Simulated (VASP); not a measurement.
# TaBr5 (F-43m) in VASP: further runs, part 2 of 2

VASP 6.6.1. The steps go on from the part before.

### 3 Single point, PBE, collinear spin

INCAR reads:

```
PREC = Accurate
ENCUT = 500
EDIFF = 1E-6
ISMEAR = 0
SIGMA = 0.1
LREAL = F
LASPH = T
NELM = 200
ALGO = Normal
ISIF = 2
LWAVE = F
LCHARG = F
ISPIN = 2
MAGMOM = 1 0 0 0 0 0
LORBIT = 11
LMAXMIX = 4
GGA = PE
NBANDS = 36
GGA_COMPAT = F
```

KPOINTS reads:

```
Automatic mesh
0
Gamma
  4 4 4
```

POSCAR reads:

```
TaBr5
1.0
    0.0000000000      4.4495623000      4.4495623000
    4.4495623000      0.0000000000      4.4495623000
    4.4495623000      4.4495623000      0.0000000000
Ta Br
1 5
Direct
    0.0000000000      0.0000000000      0.0000000000
    0.3758018000      0.8725945900      0.3758018000
    0.3758018000      0.3758018000      0.3758018000
    0.7500000000      0.7500000000      0.7500000000
    0.8725945900      0.3758018000      0.3758018000
    0.3758018000      0.3758018000      0.8725945900
```

Potentials or basis: VASP PAW PBE potentials, release 64 (Ta_pv, Br).

Launch:

```console
> cat potpaw_PBE.64/Ta_pv/POTCAR potpaw_PBE.64/Br/POTCAR > POTCAR
> mpirun -np 1 vasp_std > vasp.out
```

OUTCAR:

```text
PREC = Accurate
   ENCUT = 500
   EDIFF = 1E-6
   ISMEAR = 0
   LREAL = F
   LASPH = T
   NELM = 200
   ISIF = 2
   ISPIN = 2
   LORBIT = 11
   GGA = PE

 ion  position               nearest neighbor table
   1  0.000  0.000  0.000-
   2  0.376  0.873  0.376-
   3  0.376  0.376  0.376-
   4  0.750  0.750  0.750-
   5  0.873  0.376  0.376-
   6  0.376  0.376  0.873-

  LATTYP: Found a face centered cubic cell.
 ALAT       =     8.8991246000

  Lattice vectors:

 A1 = (   0.0000000000,   4.4495623000,   4.4495623000)
 A2 = (   4.4495623000,   0.0000000000,   4.4495623000)
 A3 = (   4.4495623000,   4.4495623000,   0.0000000000)

Analysis of symmetry for initial positions (statically):
=====================================================================
 Subroutine PRICEL returns:
 Original cell was already a primitive cell.

 Routine SETGRP: Setting up the symmetry group for a
 face centered cubic supercell.

 Subroutine GETGRP returns: Found 24 space group operations
 (whereof 24 operations were pure point group operations)
 out of a pool of 48 trial point group operations.

The static configuration has the point symmetry T_d .

Analysis of symmetry for dynamics (positions and initial velocities):
=====================================================================
 Subroutine PRICEL returns:
 Original cell was already a primitive cell.

 Routine SETGRP: Setting up the symmetry group for a
 face centered cubic supercell.

 Subroutine GETGRP returns: Found 24 space group operations
 (whereof 24 operations were pure point group operations)
 out of a pool of 48 trial point group operations.

The dynamic configuration has the point symmetry T_d .

Analysis of structural, dynamic, and magnetic symmetry:
=====================================================================
 Subroutine PRICEL returns:
[... 155 lines left out ...]
 fundamental gap:      0.0224557165
 Fermi energy:         1.7795135862

 spin component 1

 k-point     1 :       0.0000    0.0000    0.0000
  band No.  band energies     occupation
      1     -34.6975      1.00000
      2     -34.6975      1.00000
      3     -34.6975      1.00000
      4     -13.7448      1.00000
      5     -12.1755      1.00000
      6     -12.1755      1.00000
[... 293 lines left out ...]
     34      10.4949      0.00000
     35      10.7831      0.00000
 Fermi energy:         1.7795135862

 spin component 2

 k-point     1 :       0.0000    0.0000    0.0000
  band No.  band energies     occupation
      1     -34.7189      1.00000
      2     -34.7189      1.00000
      3     -34.7189      1.00000
      4     -13.7484      1.00000
      5     -12.1784      1.00000
      6     -12.1784      1.00000
[... 293 lines left out ...]
     34      10.4995      0.00000
     35      10.7442      0.00000
 [bands above 35 left out]

------------------------ aborting loop because EDIFF is reached ----------------------------------------

  FORCE on cell =-STRESS in cart. coord.  units (eV):
  Direction    XX          YY          ZZ          XY          YZ          ZX
  --------------------------------------------------------------------------------------
  -------------------------------------------------------------------------------------
  Total       -4.2647255     -4.2647255     -4.2647255      0.0000000      0.0000000     -0.0000000
  in kB      -38.7810710    -38.7810710    -38.7810710      0.0000000      0.0000000     -0.0000000
  external PRESSURE =     -38.7810710 kB  Pullay stress =       0.0000000 kB

 VOLUME and BASIS-vectors are now :
 -----------------------------------------------------------------------------
  energy-cutoff  :      500.00
  volume of cell :      176.19
      direct lattice vectors                 reciprocal lattice vectors
     0.000000000  4.449562300  4.449562300    -0.112370603  0.112370603  0.112370603
     4.449562300  0.000000000  4.449562300     0.112370603 -0.112370603  0.112370603
     4.449562300  4.449562300  0.000000000     0.112370603  0.112370603 -0.112370603

 POSITION                                       TOTAL-FORCE (eV/Angst)
 -----------------------------------------------------------------------------------
      0.00000      0.00000      0.00000        -0.000000     -0.000000     -0.000000
      5.55482      3.34431      5.55482         0.126817     -0.126817      0.126817
      3.34431      3.34431      3.34431        -0.126817     -0.126817     -0.126817
      6.67434      6.67434      6.67434        -0.000000     -0.000000     -0.000000
      3.34431      5.55482      5.55482        -0.126817      0.126817      0.126817
      5.55482      5.55482      3.34431         0.126817      0.126817     -0.126817
 -----------------------------------------------------------------------------------
    total drift:                                0.000056      0.000056      0.000056

  FREE ENERGIE OF THE ION-ELECTRON SYSTEM (eV)
  ---------------------------------------------------
  free  energy   TOTEN  =       -12.8298789263 eV

  energy  without entropy=      -12.7520258321  energy(sigma->0) =      -12.79095238

 total charge

# of ion       s       p       d       tot
------------------------------------------
    1        0.181   5.947   2.098   8.227
    2        1.644   3.062   0.021   4.727
    3        1.644   3.062   0.021   4.727
    4        1.625   3.122   0.006   4.753
    5        1.644   3.062   0.021   4.727
    6        1.644   3.062   0.021   4.727
--------------------------------------------------
tot          8.382  21.316   2.191  31.889

 magnetization (x)

# of ion       s       p       d       tot
------------------------------------------
    1       -0.004  -0.000  -0.011  -0.015
    2        0.000  -0.003  -0.000  -0.003
    3        0.000  -0.003  -0.000  -0.003
    4        0.000   0.021  -0.000   0.021
    5        0.000  -0.003  -0.000  -0.003
    6        0.000  -0.003  -0.000  -0.003
--------------------------------------------------
tot         -0.004   0.009  -0.011  -0.006
```

Wall time 4 min (1 thread of Intel Xeon (Emerald Rapids), shared host); peak memory 0.43 GiB.

Results:

| Quantity | Value |
| --- | --- |
| Free energy | -12.8299 eV |
| Pressure | -3.9 GPa |
| Largest force | 0.220 eV/Å |
| Band gap on the k mesh | zero (filled and empty bands overlap) |
| Net moment | -0.02 μB per cell |
| Site moments | Ta -0.01; Br -0.00, +0.02 (each value once) μB |
| Valence electrons inside the program's atomic spheres | Ta 8.23; Br 4.73, 4.75 (each value once) |

Forces in eV/Å, atoms in the order of the input:
```
Ta   0.000  0.000  0.000
Br   0.127 -0.127  0.127
Br  -0.127 -0.127 -0.127
Br   0.000  0.000  0.000
Br  -0.127  0.127  0.127
Br   0.127  0.127 -0.127
```

Caveat: the cell stands under tension; spin-orbit coupling is left out, which moves the levels of the heavy elements.

The gap in the log of VASP goes by the Fermi energy; the results here count the filled bands.